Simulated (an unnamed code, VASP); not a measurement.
**Cross-check of La16Pb8S31 (V_S hop (3.3 A)) between VASP and the unnamed code**

Aim: how closely do two programs agree when they are given the same cell, functional and k mesh? The unnamed-code run is a path of several images between two structures; VASP solves one of them, and the two are compared there.

Calculated with the unnamed code; plane waves, with VASP 6.6.1 beside it; PBEsol.

## Step 1: Set-up

The cell holds 55 atoms: 16 La, 8 Pb and 31 S. Cell: a = 12.256 Å, b = 12.256 Å, c = 12.285 Å, α = 59.9°, β = 59.9°, γ = 60.2°. It derives from La2PbS4 (La2PbS4 (I-42d)). Nearest the centre at fractional (0.476, 0.400, 0.351): S39 at 1.17 Å, La7 at 2.58 Å, La2 at 2.67 Å, La15 at 2.81 Å, S30 at 3.55 Å, S27 at 3.58 Å, S49 at 3.67 Å, Pb23 at 3.72 Å. The cell carries charge +2.

## Step 2: unnamed code: path of images, PBEsol

The unnamed code runs on its default PAW (the set named soft_2) files.

With cell and atoms fixed, the geometry can't cause a difference; cores, projectors, grids and the points listed under the comparison can.

input.yaml reads:

```yaml
crystal:
  lattice:
    - [0.0, 8.68700356, 8.64614061]
    - [8.68700356, 0.0, 8.64614061]
    - [8.68700356, 8.68700356, 0.0]
  atoms:
    - { symbol: La, position: [0.12099564, 0.00351268, 0.12888258] }
    - { symbol: La, position: [0.36707786, 0.24056263, 0.3806439] }
    - { symbol: La, position: [0.61882229, 0.50316463, 0.62707535] }
    - { symbol: La, position: [0.8674679, 0.75435569, 0.88215883] }
    - { symbol: La, position: [0.00536635, 0.12216925, 0.74714302] }
    - { symbol: La, position: [0.25389793, 0.36855679, 0.99471575] }
    - { symbol: La, position: [0.51042578, 0.62859911, 0.24160963] }
    - { symbol: La, position: [0.75465023, 0.86815346, 0.49661516] }
    - { symbol: La, position: [0.23463224, 0.64427704, 0.6246335] }
    - { symbol: La, position: [0.49525976, 0.88095003, 0.86905839] }
    - { symbol: La, position: [0.73971009, 0.13908609, 0.12107858] }
    - { symbol: La, position: [0.99503584, 0.37999865, 0.3694247] }
    - { symbol: La, position: [0.13507437, 0.74090189, 0.00342178] }
    - { symbol: La, position: [0.37928815, 0.99438832, 0.25415767] }
    - { symbol: La, position: [0.64631603, 0.23318317, 0.5041453] }
    - { symbol: La, position: [0.88206729, 0.49390162, 0.75492703] }
    - { symbol: Pb, position: [0.11549486, 0.63024665, 0.36860444] }
    - { symbol: Pb, position: [0.37919734, 0.87338534, 0.62572337] }
    - { symbol: Pb, position: [0.63102568, 0.12321549, 0.87629137] }
    - { symbol: Pb, position: [0.88012299, 0.37870507, 0.12267736] }
    - { symbol: Pb, position: [0.0019828, -0.00077707, 0.49950857] }
    - { symbol: Pb, position: [0.24803852, 0.23967844, 0.76093958] }
    - { symbol: Pb, position: [0.4977758, 0.50339265, 0.00172429] }
    - { symbol: Pb, position: [0.7521451, 0.75022233, 0.25002682] }
    - { symbol: S, position: [0.22109955, 0.97199358, 0.85718884] }
    - { symbol: S, position: [0.47067655, 0.22269268, 0.10588238] }
    - { symbol: S, position: [0.72257325, 0.47267505, 0.35649499] }
    - { symbol: S, position: [0.97128931, 0.72292461, 0.60431375] }
    - { symbol: S, position: [0.23354708, 0.81809337, 0.34613935] }
    - { symbol: S, position: [0.48017331, 0.07976831, 0.59520809] }
    - { symbol: S, position: [0.7300314, 0.32718366, 0.84487982] }
    - { symbol: S, position: [0.98090185, 0.57518779, 0.09648396] }
    - { symbol: S, position: [0.07259547, 0.48239223, 0.84950001] }
    - { symbol: S, position: [0.32795647, 0.72900422, 0.09877402] }
    - { symbol: S, position: [0.57534768, 0.97971293, 0.34781216] }
    - { symbol: S, position: [0.82704552, 0.22866895, 0.60041334] }
    - { symbol: S, position: [0.09545543, 0.84651882, 0.73757451] }
    - { symbol: S, position: [0.34914876, 0.09778375, 0.98007408] }
    - { symbol: S, position: [0.56262263, 0.36030031, 0.26432881] }
    - { symbol: S, position: [0.85032923, 0.59362715, 0.48272442] }
    - { symbol: S, position: [0.10402519, 0.19902278, 0.22375576] }
    - { symbol: S, position: [0.60483072, 0.6989346, 0.72489955] }
    - { symbol: S, position: [0.84826404, 0.95815436, 0.97654263] }
    - { symbol: S, position: [0.10905207, 0.34805015, 0.57273411] }
    - { symbol: S, position: [0.34988, 0.5909383, 0.82595255] }
    - { symbol: S, position: [0.59619841, 0.8511734, 0.07147443] }
    - { symbol: S, position: [0.8463682, 0.09680923, 0.31872221] }
    - { symbol: S, position: [0.19451514, 0.10034864, 0.47304931] }
    - { symbol: S, position: [0.43388325, 0.38124916, 0.67673147] }
    - { symbol: S, position: [0.7000447, 0.60277744, 0.97353904] }
    - { symbol: S, position: [0.95416818, 0.84900161, 0.22059601] }
    - { symbol: S, position: [0.22379416, 0.46719604, 0.20004632] }
    - { symbol: S, position: [0.47129468, 0.7226119, 0.44919687] }
    - { symbol: S, position: [0.72516751, 0.96777212, 0.70164009] }
    - { symbol: S, position: [0.97192922, 0.2191321, 0.95142146] }
total_charge: 2
basis:
  ecutwfc: 420
  xc_grid: 2
hamiltonian:
  xc: pbesol
kpoints:
  mp_grid: { grid: [1, 1, 1], shift: [0.25, 0.25, 0.25] }
scf:
  occupations: { method: fixed }
  max_iter: 150
output:
  forces: true
neb:
  images: 3
  f_tol: 0.04
  climbing: true
  initial_path: idpp
  max_iterations: 45
  order_check: false
  final_atoms:
    - { symbol: La, position: [0.11911632, 0.00803195, 0.12831122] }
    - { symbol: La, position: [0.36567318, 0.24540326, 0.38463668] }
    - { symbol: La, position: [0.62060634, 0.50658215, 0.62888392] }
    - { symbol: La, position: [0.87137838, 0.75031108, 0.87995604] }
    - { symbol: La, position: [0.00849359, 0.11961301, 0.74300343] }
    - { symbol: La, position: [0.25432519, 0.37056262, 0.99717651] }
    - { symbol: La, position: [0.50589672, 0.63542479, 0.2429027] }
    - { symbol: La, position: [0.75239928, 0.8755637, 0.49482669] }
    - { symbol: La, position: [0.2452187, 0.62580827, 0.61566841] }
    - { symbol: La, position: [0.49350952, 0.8815158, 0.87091794] }
    - { symbol: La, position: [0.74957805, 0.12142123, 0.1104815] }
    - { symbol: La, position: [0.99298271, 0.38107314, 0.37105921] }
    - { symbol: La, position: [0.12925155, 0.74478539, 0.00883936] }
    - { symbol: La, position: [0.38062056, 0.99633718, 0.25305584] }
    - { symbol: La, position: [0.62936414, 0.24051699, 0.52172727] }
    - { symbol: La, position: [0.88054666, 0.49314132, 0.75636629] }
    - { symbol: Pb, position: [0.12681608, 0.62240522, 0.37222531] }
    - { symbol: Pb, position: [0.37603847, 0.87228152, 0.6268961] }
    - { symbol: Pb, position: [0.62536191, 0.12497756, 0.8763118] }
    - { symbol: Pb, position: [0.88583431, 0.3753689, 0.12334459] }
    - { symbol: Pb, position: [0.00193822, -0.00482073, 0.50544616] }
    - { symbol: Pb, position: [0.24796928, 0.24317768, 0.75452024] }
    - { symbol: Pb, position: [0.49414141, 0.50998242, -0.00963805] }
    - { symbol: Pb, position: [0.75073054, 0.74684336, 0.2537604] }
    - { symbol: S, position: [0.22189352, 0.97253376, 0.85628196] }
    - { symbol: S, position: [0.47132224, 0.22689823, 0.10896268] }
    - { symbol: S, position: [0.72029057, 0.46953058, 0.35594688] }
    - { symbol: S, position: [0.97029542, 0.72215374, 0.60525097] }
    - { symbol: S, position: [0.23059131, 0.8262681, 0.34582216] }
    - { symbol: S, position: [0.48079201, 0.07402341, 0.59763482] }
    - { symbol: S, position: [0.7286239, 0.32705261, 0.84572395] }
    - { symbol: S, position: [0.98187029, 0.5749392, 0.0959281] }
    - { symbol: S, position: [0.07628883, 0.48044555, 0.84776472] }
    - { symbol: S, position: [0.32471163, 0.73215235, 0.09934769] }
    - { symbol: S, position: [0.57419053, 0.98053497, 0.34719598] }
    - { symbol: S, position: [0.826963, 0.22864755, 0.60088991] }
    - { symbol: S, position: [0.10184975, 0.8409696, 0.72515033] }
    - { symbol: S, position: [0.34759754, 0.09815795, 0.98014386] }
    - { symbol: S, position: [0.38835912, 0.43735652, 0.43923029] }
    - { symbol: S, position: [0.8488767, 0.59725188, 0.48047084] }
    - { symbol: S, position: [0.10368825, 0.19781002, 0.22582906] }
    - { symbol: S, position: [0.60733581, 0.69804056, 0.72633555] }
    - { symbol: S, position: [0.86054667, 0.94664225, 0.96978571] }
    - { symbol: S, position: [0.09772766, 0.34836633, 0.57468971] }
    - { symbol: S, position: [0.34563641, 0.6000539, 0.82912156] }
    - { symbol: S, position: [0.59782979, 0.85601217, 0.06959563] }
    - { symbol: S, position: [0.80303935, 0.13152409, 0.30967426] }
    - { symbol: S, position: [0.19751988, 0.10476463, 0.47131156] }
    - { symbol: S, position: [0.44387929, 0.36234672, 0.72183214] }
    - { symbol: S, position: [0.6976004, 0.59387958, 0.98517784] }
    - { symbol: S, position: [0.95100853, 0.85756246, 0.22411436] }
    - { symbol: S, position: [0.2230344, 0.46797429, 0.2031985] }
    - { symbol: S, position: [0.47196711, 0.72141081, 0.45065037] }
    - { symbol: S, position: [0.72496742, 0.96773262, 0.70219034] }
    - { symbol: S, position: [0.97294725, 0.21930968, 0.94834597] }
```

The run is started by

```bash
> dft run input.yaml --threads 32 --pin off --max-ram 84787MiB --backend cuda --events-out ev --progress --plain --runs-dir out --max-vram 78GiB
```

Numbers of over 12 decimals in the logs are rounded to 6 here.

Output:

```text
Warning: neb: disabling space-group detection — the band's intermediate images generally break the endpoint symmetry, so the full k-mesh is solved, and no spatial operation symmetrises the density, ex [...]
Engine: dft, aarch64-unknown-linux-gnu
[...]
Pseudopotential: La, paw, valence charge 11, recommended cutoff 420 eV (normal), La.paw
Pseudopotential: Pb, paw, valence charge 14, recommended cutoff 420 eV (normal), Pb.paw
Pseudopotential: S, paw, valence charge 6, recommended cutoff 420 eV (normal), S.paw
Functional definition: PBEsol
[...]
Crystal: 55 atoms, lattice volume = 1304.945 Å³
Basis set: ecut = 420 eV, 25557 PW (Γ), exchange–correlation on 180×180×180 points (8 copies of the dense FFT grid, shifted against one another)
Bands: 291, of which v1, the nominal top of the filled ones, is band 236 counted from 1 (235 counted from 0)
[...]
Functional: x = pbesol(κ = 0.804, μ = 0.123457), c = pbesol(β = 0.046)
SCF iter   1: F=—  HF=-220168.478964 eV  |F-HF|=—  |Δ(HF+E_count)|=         —  Δρ=6.74e-3  dr2=1.10e0  ethr=1.77e-3  ⟨swp⟩=6.0  Hψ=1051  notcnv=0  defer=52
[...]
SCF iter   2: F=—  HF=-220168.192999 eV  |F-HF|=—  |Δ(HF+E_count)|=   2.86e-1  Δρ=2.29e-3  dr2=1.07e-1  ethr=2.32e-4  ⟨swp⟩=4.0  Hψ=543  notcnv=0  defer=53
[...]
SCF iter   9: F=-220168.177239 eV  HF=-220168.177239 eV  |F-HF|=4.37e-10  |Δ(HF+E_count)|=   4.04e-7  Δρ=1.40e-6  dr2=5.40e-8  ethr=2.12e-11  ⟨swp⟩=5.0  Hψ=1036  notcnv=0
SCF 1 converged in 9 iterations: F = -220168.177239 eV  dr2 = 5.40e-8
[...]
SCF 9 converged in 8 iterations: F = -220168.030436 eV  dr2 = 8.80e-8
[...]
SCF 10 converged in 8 iterations: F = -220167.894267 eV  dr2 = 7.12e-8
[...]
SCF 15 converged in 6 iterations: F = -220167.900064 eV  dr2 = 1.29e-8
[...]
SCF converged after 6 iterations
[...]
```

Run time: 9.1 s. Hardware: 1 × NVIDIA GB200 (shared by up to 2 runs) with 32 threads of Arm Neoverse V2, shared host; peak memory 2.6 GiB.

In the SCF lines HF is the Harris–Foulkes energy and dr2 the Hartree energy of the density residual, in eV; the loop may stop once dr2 is under the threshold and the program's other checks hold. Hψ counts applications of the Hamiltonian.

## Step 3: VASP: single point, PBEsol, pair 1

The same cell, functional and mesh now go to VASP, with its own data sets.

Lines of VASP's logs that name or quote its potential files are left out.

INCAR reads:

```
SYSTEM = La16Pb8S31
PREC = Accurate
ENCUT = 400
EDIFF = 1E-06
NELM = 200
ISMEAR = 0
SIGMA = 0.01
LREAL = Auto
ALGO = Normal
GGA = PS
NELECT = 472
NBANDS = 274
LASPH = .TRUE.
LORBIT = 11
LWAVE = .FALSE.
LCHARG = .FALSE.
ISIF = 2
ISYM = 0
GGA_COMPAT = .FALSE.
EFERMI = MIDGAP
LMAXMIX = 6
```

POSCAR reads:

```
La16Pb8S31
1.0
    0.0000000000      8.6870035639      8.6461406084
    8.6870035639      0.0000000000      8.6461406084
    8.6870035639      8.6870035639      0.0000000000
La Pb S
16 8 31
Direct
    0.1210480719      0.0035161758      0.1288654897
    0.3670903980      0.2405795716      0.3805782259
    0.6188467807      0.5031567165      0.6270373634
    0.8675186264      0.7543610810      0.8821065336
    0.0053650803      0.1222062894      0.7471383522
    0.2539101144      0.3685641482      0.9947367775
    0.5103913598      0.6286139428      0.2416516147
    0.7546510434      0.8681539323      0.4966434818
    0.2345983849      0.6442908610      0.6246161814
    0.4952937105      0.8809272578      0.8690432456
    0.7397205027      0.1390530848      0.1211056666
    0.9950605561      0.3800038268      0.3693915145
    0.1350751062      0.7409226763      0.0034076273
    0.3793098755      0.9943666049      0.2541651725
    0.6463067248      0.2331608139      0.5041475057
    0.8820778587      0.4939117925      0.7549653283
    0.1154871297      0.6302791367      0.3685693081
    0.3791977380      0.8733842510      0.6257517749
    0.6309896814      0.1232196584      0.8763194734
    0.8800755808      0.3787519693      0.1226867567
    0.0019827983      0.9992200505      0.4994559277
    0.2480677107      0.2396643528      0.7609108094
    0.4977498564      0.5033904665      0.0017319233
    0.7521806909      0.7502237446      0.2500060742
    0.2211208349      0.9720126645      0.8571566093
    0.4707223387      0.2226506090      0.1058861504
    0.7225644573      0.4726508958      0.3565187882
    0.9712341268      0.7229321681      0.6043379216
    0.2335658579      0.8181172470      0.3461507225
    0.4801355974      0.0797673951      0.5952639845
    0.7300101607      0.3272245541      0.8448712008
    0.9808667335      0.5752032646      0.0964897947
    0.0726188716      0.4824264622      0.8494482072
    0.3279722542      0.7290311435      0.0987571666
    0.5753159309      0.9797131404      0.3477871784
    0.8270481409      0.2286830128      0.6003715567
    0.0954581031      0.8464650472      0.7376254736
    0.3491573244      0.0977472744      0.9800697117
    0.5626632131      0.3602919366      0.2643192955
    0.8503510947      0.5936457781      0.4826747197
    0.1039704024      0.1990549726      0.2237605556
    0.6048275340      0.6989911882      0.7248599601
    0.8482681989      0.9582025385      0.9765267242
    0.1090524328      0.3480301176      0.5727707018
    0.3498008524      0.5909657126      0.8259785663
    0.5961861856      0.8511647848      0.0714778665
    0.8463529250      0.0968424693      0.3187208459
    0.1944886364      0.1003249822      0.4730603012
    0.4338843566      0.3812770338      0.6767402597
    0.7000247704      0.6027530249      0.9735097105
    0.9541080853      0.8490085544      0.2206353029
    0.2237960414      0.4671480770      0.2000555172
    0.4712665296      0.7226765795      0.4491889464
    0.7251739084      0.9677201425      0.7016702167
    0.9718926536      0.2191589921      0.9514402744
```

KPOINTS reads:

```
Points of the shifted mesh
1
Reciprocal
 0.2500000000  0.2500000000  0.2500000000 1
```

Potentials, in the order of the species: La, Pb_d and S (PBE family, release 64).

The run is started by

```bash
> export OMP_NUM_THREADS=4
> mpirun -np 1 vasp_std
```

Output:

```text
[banner, memory and clock lines left out]
running    1 mpi-ranks, on    1 nodes
[...]
Offloading initialized ...    1 GPUs detected
[...]
|                                                                             |
|               ----> ADVICE to this user running VASP <----                  |
|                                                                             |
|     You enforced a specific xc type in the INCAR file but a different       |
|     [... a line on the potential file left out ...]
|     I HOPE YOU KNOW WHAT YOU ARE DOING!                                     |
|                                                                             |

 LDA part: xc-table for (Slater+PW92), standard interpolation
 POSCAR, INCAR and KPOINTS ok, starting setup
[...]
entering main loop
       N       E                     dE             d eps       ncg     rms          rms(c)
DAV:   1     0.611569496089E+04    0.61157E+04   -0.14467E+05   548   0.189E+03
DAV:   2     0.210989298800E+04   -0.40058E+04   -0.38355E+04   564   0.492E+02
DAV:   3     0.315853882224E+03   -0.17940E+04   -0.17563E+04   764   0.315E+02
DAV:   4    -0.256685449516E+03   -0.57254E+03   -0.55017E+03   934   0.168E+02
DAV:   5    -0.362881951627E+03   -0.10620E+03   -0.10548E+03  1016   0.764E+01BRMIX: very serious problems
 the old and the new charge density differ
 old charge density:   474.00000 new  472.00000
    0.282E+01
DAV:   6    -0.362666159915E+03    0.21579E+00   -0.11204E+02   992   0.291E+01    0.155E+01
DAV:   7    -0.363524183606E+03   -0.85802E+00   -0.37874E+01   984   0.186E+01    0.699E+00
DAV:   8    -0.363961042353E+03   -0.43686E+00   -0.80790E+00  1032   0.889E+00    0.506E+00
DAV:   9    -0.364132160704E+03   -0.17112E+00   -0.18344E+00  1096   0.379E+00    0.166E+00
[...]
DAV:  22    -0.364178742232E+03   -0.12080E-05   -0.23908E-05   448   0.130E-02    0.106E-02
DAV:  23    -0.364178751028E+03   -0.87964E-05   -0.47143E-05   792   0.135E-02    0.390E-03
DAV:  24    -0.364178751006E+03    0.21994E-07   -0.70249E-06   440   0.100E-02
   1 F= -.36417875E+03 E0= -.36417875E+03  d E =0.000000E+00
```

OUTCAR, selected parts (step 3):

```text
  Total      -21.7075293    -24.4157625    -20.3675250     -1.2985661      0.8197854      1.2647998
  in kB      -26.6519316    -29.9770288    -25.0067097     -1.5943452      1.0065109      1.5528879
  external PRESSURE =     -27.2118900 kB  Pullay stress =       0.0000000 kB

 POSITION                                       TOTAL-FORCE (eV/Angst)
 -----------------------------------------------------------------------------------
      1.15000      2.17100      1.07700        -0.002289     -0.006625     -0.001802
      5.39600      6.49500      5.25400        -0.002938      0.009672      0.001650
      9.81800     10.82300      9.70100         0.002842     -0.006826     -0.016094
     14.21600     15.19900     14.02300        -0.005478      0.000828     -0.007979
      7.55200      6.53700      1.10300        -0.004635      0.003003      0.006656
     11.84300     10.84700      5.38200        -0.002963     -0.013558      0.005921
      7.56000      6.53300      9.84800        -0.003007      0.004310     -0.002140
     11.85600     10.87000     14.03100         0.004239     -0.012189      0.003937
     11.02300      7.46400      7.59900         0.010607      0.004951      0.003678
     15.20200     11.85200     11.89900        -0.002326      0.001288     -0.003369
      2.26000      7.47800      7.59800         0.009359      0.008309      0.002819
      6.51000     11.85300     11.88900         0.000457     -0.004108      0.001989
      6.46600      1.20300      7.57400        -0.002919      0.003361      0.000459
     10.84600      5.50300     11.87700         0.005523      0.001212     -0.000947
[...]
-----------------------------------------------------------------------------------
    total drift:                               -0.000995      0.000551      0.001034

  FREE ENERGIE OF THE ION-ELECTRON SYSTEM (eV)
  ---------------------------------------------------
  free  energy   TOTEN  =      -364.1787510064 eV

  energy  without entropy=     -364.1787510064  energy(sigma->0) =     -364.17875101

[... 3 further parts left out ...]
[key lines of the parts left out:]
E-fermi :   7.3362
```

The cell is charged against a uniform background.

The run ends at a pressure of -2.72 GPa, with forces up to 0.018 eV/Å.

## Step 4: Differences

Known differences besides the potentials themselves: fixed occupations in the unnamed code, narrow Gaussian smearing in VASP; the cutoff is 420 eV in the unnamed code and 400 eV in VASP (PREC = Accurate, projectors in real space); the unnamed code makes its cores anew for this functional, VASP keeps those of its PBE data sets. Total energies have different zeros and are not compared.

The largest component of a force difference here is 5 meV/Å. The cell carries a charge of +2 e against a uniform background, so its pressure also hangs on how the neutralising background is counted, and in a defect's cell a gap may be the spacing between its levels.

## Step 5: unnamed code: path of images, PBEsol

A single point takes one fixed geometry, so differences don't come from the geometry; what else differs is listed under the comparison.

The unnamed-code run is a path of several images between two structures; VASP solves one of them, and the two are compared there.

This is the run of step 2 again, met here at its other cell.

(Part 1 of 2 ends here.)

[Lines on the potential files, build, host, timing and source positions are cut from VASP's logs without a mark.]

[Logs are printed without paths, hosts, clocks, repeated set-up lines and the standing remarks that a program may print on its own settings, such as how far it seeks lower states.]

[Hosts, paths, dates, database ids (printed as entryN), source tags and the programs' standing remarks are cut or masked in the printed files.]

[VASP runs that did not converge can be left out without a line of their own.]
